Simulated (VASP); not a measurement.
# SiOs: Os into a neighbouring Os vacancy, part 2 of 4

Aim: the barrier for one hop in SiOs: Os into a neighbouring Os vacancy. The start is a cell from a database of measured crystal structures.

VASP 6.6.1; PBEsol; plane waves and PAW (Os, Si).

So far. Step 2 (Relax the host): The run ended after 14 ionic steps, 0.170 eV below its first step, once forces and stress met EDIFFG = -0.02.

## Step 3: Relax the start

System of this step: Si8Os7. The cell holds 15 atoms: 7 Os and 8 Si. Cell: a = 6.711 Å, b = 6.711 Å, c = 6.711 Å, α = 60.0°, β = 60.0°, γ = 60.0°. It derives from SiOs. Nearest the centre at fractional (0.187, 0.437, 0.313): Os2 at 1.46 Å, Si14 at 1.91 Å, Si9 at 2.08 Å, Si12 at 2.11 Å, Os4 at 2.51 Å, Si8 at 2.90 Å, Si10 at 3.04 Å, Si11 at 3.28 Å.

A path needs two true minima; the start is relaxed with symmetry off.

Contents of INCAR:

```
SYSTEM = Si8Os7
PREC = Normal
ENCUT = 280
EDIFF = 1E-05
NELM = 120
ISMEAR = 0
SIGMA = 0.05
LREAL = Auto
ALGO = Fast
GGA = PS
NBANDS = 59
LORBIT = 11
LWAVE = .FALSE.
LCHARG = .FALSE.
NCORE = 3
IBRION = 2
NSW = 60
ISIF = 2
EDIFFG = -0.05
POTIM = 0.4
MAXMIX = 40
ISYM = 0
```

Contents of POSCAR:

```
Si8Os7
1.0
    0.0000000000      4.7456742864      4.7456742864
    4.7456742864      0.0000000000      4.7456742864
    4.7456742864      4.7456742864      0.0000000000
Os Si
7 8
Direct
    0.5649804914      0.8098498706      0.0650443269
    0.3157510015      0.5595679633      0.0615022777
    0.8132808701      0.0616933506      0.5626059531
    0.5638732340      0.0649930338      0.3096843274
    0.0634737589      0.5610566350      0.8092774591
    0.0614866741      0.0638430268      0.0652429495
    0.5644039398      0.5621925945      0.5610743786
    0.4238390001      0.2435835528      0.9184348061
    0.9197742165      0.7426690802      0.4090849436
    0.2465675287      0.9175281951      0.4175126907
    0.7371681903      0.4244202947      0.9213251992
    0.9168654995      0.4227490411      0.2490397925
    0.4163732642      0.9211526432      0.7398609967
    0.4141544252      0.4197863588      0.4174932162
    0.9163640477      0.9200419569      0.9164745748
```

Contents of KPOINTS:

```
Automatic mesh
0
Gamma
2 2 2
0 0 0
```

Potentials, in the order of the species: Os and Si (PBE family, release 64).

Run with:

```bash
$ mpirun -np 3 vasp_std
```

The log of the run:

```text
[banner, memory and clock lines left out]
running    3 mpi-ranks, on    1 nodes
 distrk:  each k-point on    3 cores,    1 groups
 distr:  one band on    3 cores,    1 groups

 POSCAR found type information on POSCAR OsSi
 POSCAR found :  2 types and      15 ions
 [... a notice as in an earlier step ...]

 LDA part: xc-table for (Slater+PW92), standard interpolation
 POSCAR, INCAR and KPOINTS ok, starting setup
 FFT: planning ... GRIDC
 FFT: planning ... GRID_SOFT
 FFT: planning ... GRID
 WAVECAR not read
 entering main loop
       N       E                     dE             d eps       ncg     rms          rms(c)
DAV:   1     0.223386622037E+03    0.22339E+03   -0.26497E+04   944   0.816E+02
DAV:   2    -0.117455354437E+03   -0.34084E+03   -0.32130E+03  1119   0.260E+02
DAV:   3    -0.141801691692E+03   -0.24346E+02   -0.23570E+02  1192   0.584E+01
DAV:   4    -0.142618565848E+03   -0.81687E+00   -0.81105E+00  1216   0.114E+01
DAV:   5    -0.142635564149E+03   -0.16998E-01   -0.16959E-01  1176   0.143E+00    0.558E+01
RMM:   6    -0.137006534253E+03    0.56290E+01   -0.15817E+01   947   0.131E+01    0.178E+01
RMM:   7    -0.136523208936E+03    0.48333E+00   -0.61086E+00   979   0.872E+00    0.119E+01
RMM:   8    -0.136413296651E+03    0.10991E+00   -0.10667E+00  1011   0.350E+00    0.412E+00
RMM:   9    -0.136389622829E+03    0.23674E-01   -0.27393E-01   945   0.222E+00    0.260E+00
RMM:  10    -0.136378807825E+03    0.10815E-01   -0.70685E-02   984   0.107E+00    0.150E+00
RMM:  11    -0.136379025259E+03   -0.21743E-03   -0.17672E-02  1021   0.435E-01    0.106E+00
RMM:  12    -0.136379116974E+03   -0.91715E-04   -0.31586E-03  1047   0.173E-01    0.708E-01
RMM:  13    -0.136379048200E+03    0.68774E-04   -0.17836E-03   945   0.150E-01    0.162E-01
RMM:  14    -0.136379006754E+03    0.41445E-04   -0.27840E-04   952   0.879E-02    0.779E-02
RMM:  15    -0.136379011352E+03   -0.45976E-05   -0.94443E-05   883   0.257E-02
   1 F= -.13637901E+03 E0= -.13637781E+03  d E =-.136379E+03
 curvature:   0.00 expect dE= 0.000E+00 dE for cont linesearch  0.000E+00
 trial: gam= 0.00000 g(F)=  0.795E+00 g(S)=  0.000E+00 ort = 0.000E+00 (trialstep = 0.100E+01)
 search vector abs. value=  0.795E+00
 bond charge predicted
       N       E                     dE             d eps       ncg     rms          rms(c)
DAV:   1    -0.136824103204E+03   -0.44510E+00   -0.77632E+01   944   0.285E+01    0.190E+00
RMM:   2    -0.136859555985E+03   -0.35453E-01   -0.88338E-01   944   0.420E+00    0.186E+00
RMM:   3    -0.136867499592E+03   -0.79436E-02   -0.15480E-01  1016   0.142E+00    0.998E-01
RMM:   4    -0.136864850388E+03    0.26492E-02   -0.37115E-02   955   0.688E-01    0.687E-01
RMM:   5    -0.136862898168E+03    0.19522E-02   -0.96966E-03   965   0.421E-01    0.385E-01
RMM:   6    -0.136862635644E+03    0.26252E-03   -0.44711E-03   976   0.212E-01    0.370E-01
RMM:   7    -0.136862652717E+03   -0.17073E-04   -0.10648E-03   984   0.131E-01    0.182E-01
RMM:   8    -0.136862674839E+03   -0.22122E-04   -0.35014E-04  1023   0.501E-02    0.138E-01
RMM:   9    -0.136862665859E+03    0.89807E-05   -0.66823E-05   872   0.264E-02
   2 F= -.13686267E+03 E0= -.13685753E+03  d E =-.483655E+00
[... from here on, the cycles between the ionic steps are left out ...]
   3 F= -.13690032E+03 E0= -.13689378E+03  d E =-.521304E+00
   4 F= -.13704324E+03 E0= -.13703555E+03  d E =-.142920E+00
   5 F= -.13706909E+03 E0= -.13706090E+03  d E =-.168770E+00
   6 F= -.13708704E+03 E0= -.13707864E+03  d E =-.179571E-01
   7 F= -.13708722E+03 E0= -.13707885E+03  d E =-.181323E-01
   8 F= -.13708998E+03 E0= -.13708164E+03  d E =-.276545E-02
   9 F= -.13709049E+03 E0= -.13708217E+03  d E =-.326876E-02
 curvature:  -1.10 expect dE=-0.106E-02 dE for cont linesearch -0.116E-06
 trial: gam= 0.29487 g(F)=  0.965E-03 g(S)=  0.000E+00 ort = 0.192E-04 (trialstep = 0.140E+01)
 search vector abs. value=  0.128E-02
 bond charge predicted
       N       E                     dE             d eps       ncg     rms          rms(c)
DAV:   1    -0.137091282927E+03   -0.79995E-03   -0.25105E-01   950   0.163E+00    0.826E-02
RMM:   2    -0.137091365252E+03   -0.82325E-04   -0.19644E-03   944   0.206E-01    0.926E-02
RMM:   3    -0.137091399192E+03   -0.33940E-04   -0.50263E-04  1031   0.662E-02    0.434E-02
RMM:   4    -0.137091397257E+03    0.19350E-05   -0.54702E-05   826   0.269E-02
  10 F= -.13709140E+03 E0= -.13708308E+03  d E =-.910799E-03
 trial-energy change:   -0.000911  1 .order   -0.000877   -0.001355   -0.000399
 step:   1.9782(harm=  1.9782)  dis= 0.00525  next Energy=  -137.091447 (dE=-0.960E-03)
 reached required accuracy - stopping structural energy minimisation
```

Wall time 57 s (3 MPI ranks of Intel Xeon 6975P-C (Granite Rapids), shared host); peak memory 0.39 GiB; 2.8 min of CPU time.

From OUTCAR (step 3):

```text
 Found      8 irreducible k-points:

   k-points           NKPTS =      8   k-points in BZ     NKDIM =      8   number of bands    NBANDS=     59

   dimension x,y,z NGX =    28 NGY =   28 NGZ =   28
   dimension x,y,z NGXF=    56 NGYF=   56 NGZF=   56

   ENCUT  =  280.0 eV  20.58 Ry    4.54 a.u.   9.16  9.16  9.16*2*pi/ulx,y,z

   NELECT =      88.0000    total number of electrons

 E-fermi :   9.3095

 k-point     1 :       0.0000    0.0000    0.0000
  band No.  band energies     occupation
    ...
     41       8.7832      2.00000
     42       8.7890      2.00000
     43       8.8412      2.00000
     44       9.3266      0.62855
     45       9.3300      0.56067
     46      10.4627      0.00000
     47      10.4985      0.00000
     48      10.5981      0.00000
     49      10.6027      0.00000
     50      11.0691      0.00000
    ...

 k-point     2 :       0.5000    0.0000    0.0000
  band No.  band energies     occupation
    ...
     41       8.4998      2.00000
     42       8.7106      2.00000
     43       8.8372      2.00000
     44       9.0936      2.00000
     45       9.3154      0.86621
     46       9.7102      0.00000
     47      10.5255      0.00000
     48      11.1269      0.00000
     49      11.1889      0.00000
     50      11.5656      0.00000
    ...

  Total      -13.1966604    -13.1519627    -13.1154941     -0.8580451     -0.8042956      0.8091363
  in kB      -98.9124236    -98.5774028    -98.3040614     -6.4312729     -6.0284062      6.0646885
  external PRESSURE =     -98.5979626 kB  Pullay stress =       0.0000000 kB

  energy-cutoff  :      280.00
  volume of cell :      213.76
      direct lattice vectors                 reciprocal lattice vectors
     0.000000000  4.745674286  4.745674286    -0.105359106  0.105359106  0.105359106
     4.745674286  0.000000000  4.745674286     0.105359106 -0.105359106  0.105359106
     4.745674286  4.745674286  0.000000000     0.105359106  0.105359106 -0.105359106

 POSITION                                       TOTAL-FORCE (eV/Angst)
 -----------------------------------------------------------------------------------
      4.11510      2.99538      6.49355         0.008616     -0.009674      0.015561
      3.03066      1.72494      4.07663        -0.006428      0.003665     -0.014299
      2.96085      6.51506      4.15885        -0.002621     -0.002063      0.004639
      1.78317      4.14501      2.97651        -0.004796      0.016417     -0.005176
      6.44438      4.08705      3.01904         0.007679     -0.013100      0.005313
      0.59800      0.58283      0.59753         0.012694     -0.000576     -0.014741
      5.38498      5.41587      5.40651         0.003078      0.001513     -0.002145
      5.50018      6.36012      3.13525         0.007232     -0.012350     -0.001471
      5.39527      6.45966      7.77148         0.005580      0.005283      0.008966
      6.38698      3.13867      5.55213         0.026009      0.012961      0.021616
      6.26855      7.81424      5.56980        -0.027569      0.014512     -0.001689
      3.18840      5.59898      6.42083         0.008556     -0.005510     -0.011318
      7.92219      5.46489      6.35337         0.015141     -0.003654     -0.010092
      4.04750      3.91987      3.89029        -0.026376      0.004723      0.006728
      8.72261      8.68054      8.76964        -0.026793     -0.012149     -0.001890
 -----------------------------------------------------------------------------------
    total drift:                                0.023737     -0.035216      0.036616

  FREE ENERGIE OF THE ION-ELECTRON SYSTEM (eV)
  ---------------------------------------------------
  free  energy   TOTEN  =      -137.0913972568 eV

  energy  without entropy=     -137.0747611018  energy(sigma->0) =     -137.08307918

 total charge
# of ion       s       p       d       tot
------------------------------------------
    1        0.571   0.695   6.302   7.567
    2        0.584   0.708   6.314   7.607
    3        0.577   0.684   6.301   7.562
    4        0.576   0.684   6.302   7.562
    5        0.584   0.709   6.314   7.606
    6        0.577   0.684   6.301   7.562
    7        0.584   0.708   6.314   7.606
    8        0.716   0.870   0.000   1.586
    9        0.709   0.846   0.000   1.555
   10        0.740   0.877   0.000   1.617
   11        0.731   0.836   0.000   1.567
   12        0.732   0.835   0.000   1.567
   13        0.740   0.876   0.000   1.616
   14        0.732   0.835   0.000   1.567
   15        0.740   0.876   0.000   1.616
--------------------------------------------------
tot          9.892  11.723  44.148  65.763

[... 1 part as in an earlier step ...]

[... 7 further parts left out ...]
```

CONTCAR:

```
Si8Os7
   1.00000000000000
     0.0000000000000000    4.7456742863999999    4.7456742863999999
     4.7456742863999999    0.0000000000000000    4.7456742863999999
     4.7456742863999999    4.7456742863999999    0.0000000000000000
  Os              Si
     7     8
Direct
     0.5661825086896330    0.8021270323582421    0.0649992673194682
     0.2919413552446183    0.5670796970372202    0.0715347544744338
     0.8126408856813180    0.0637053109826601    0.5602006884232987
     0.5624435255716335    0.0647605465021264    0.3109864175919930
     0.0697180114951886    0.5664491919196323    0.7914980475786190
     0.0613571861642416    0.0645542565557044    0.0614556948502455
     0.5728800826629645    0.5663708546053435    0.5683417941783550
     0.4209290808378981    0.2397247998858361    0.9192637955423186
     0.9309390197323820    0.7066526957563739    0.4302292987519484
     0.2427289143747854    0.9272069324103143    0.4186468431657763
     0.7496812790011710    0.4239767151244831    0.8969206192612678
     0.9304692788621520    0.4225162086721382    0.2493385556206798
     0.4104862412469508    0.9282840148508681    0.7410659524769546
     0.3964299375112041    0.4233253052311357    0.4295573046557133
     0.9195288349238625    0.9283940355079171    0.9096188582089306
```

Step by step:

| step | energy less that of the first step (eV) | largest force (eV/Å) |
| --- | --- | --- |
| 1 | 0.0000 | 2.2634 |
| 2 | -0.4837 | 1.0964 |
| 3 | -0.5213 | 1.0912 |
| 4 | -0.6642 | 0.5519 |
| 5 | -0.6901 | 0.3946 |
| 6 | -0.7080 | 0.1218 |
| 7 | -0.7082 | 0.1356 |
| 8 | -0.7110 | 0.0594 |
| 9 | -0.7115 | 0.0665 |
| 10 | -0.7124 | 0.0362 |

The atoms that moved most (Å):

| atom | dx | dy | dz | length |
| --- | --- | --- | --- | --- |
| Si9 | -0.071 | 0.153 | -0.118 | 0.206 |
| Si11 | -0.118 | -0.056 | 0.057 | 0.143 |
| Os2 | 0.083 | -0.065 | -0.077 | 0.131 |
| Os7 | 0.054 | 0.075 | 0.060 | 0.110 |
| Si14 | 0.074 | -0.027 | -0.067 | 0.104 |
| Os5 | -0.059 | -0.055 | 0.055 | 0.097 |
| Si12 | 0.000 | 0.066 | 0.063 | 0.092 |
| Si10 | 0.051 | -0.013 | 0.028 | 0.060 |

Final coordinates:

```
Os Si
1.0
     0.00000    4.74567    4.74567
     4.74567    0.00000    4.74567
     4.74567    4.74567    0.00000
Os Si
7 8
Cartesian
  4.1151 2.9954 6.4936
  3.0307 1.7249 4.0766
  2.9609 6.5151 4.1589
  1.7832 4.1450 2.9765
  6.4444 4.0871 3.0190
  0.5980 0.5828 0.5975
  5.3850 5.4159 5.4065
  5.5002 6.3601 3.1352
  5.3953 6.4597 7.7715
  6.3870 3.1387 5.5521
  6.2685 7.8142 5.5698
  3.1884 5.5990 6.4208
  7.9222 5.4649 6.3534
  4.0475 3.9199 3.8903
  8.7226 8.6805 8.7696
```

This step gave:

* electronic cycles: 67
* electrons: 88
* free energy (TOTEN): -137.0914 eV
* energy at zero smearing: -137.0831 eV
* Fermi energy: 9.309 eV
* labelled metallic, from the levels on this mesh: yes

The run ended after 10 ionic steps, 0.712 eV below its first step, once the forces on the free atoms met EDIFFG = -0.05.

(Part 2 of 4 ends here.)

[Lines on the potential files, build, host, timing and source positions are cut from VASP's logs without a mark.]

[Logs are printed without paths, hosts, clocks, repeated set-up lines and the standing remarks that a program may print on its own settings, such as how far it seeks lower states.]

[Hosts, paths, dates, database ids (printed as entryN), source tags and the programs' standing remarks are cut or masked in the printed files.]

[Runs that stopped without an error message from VASP are left out.]
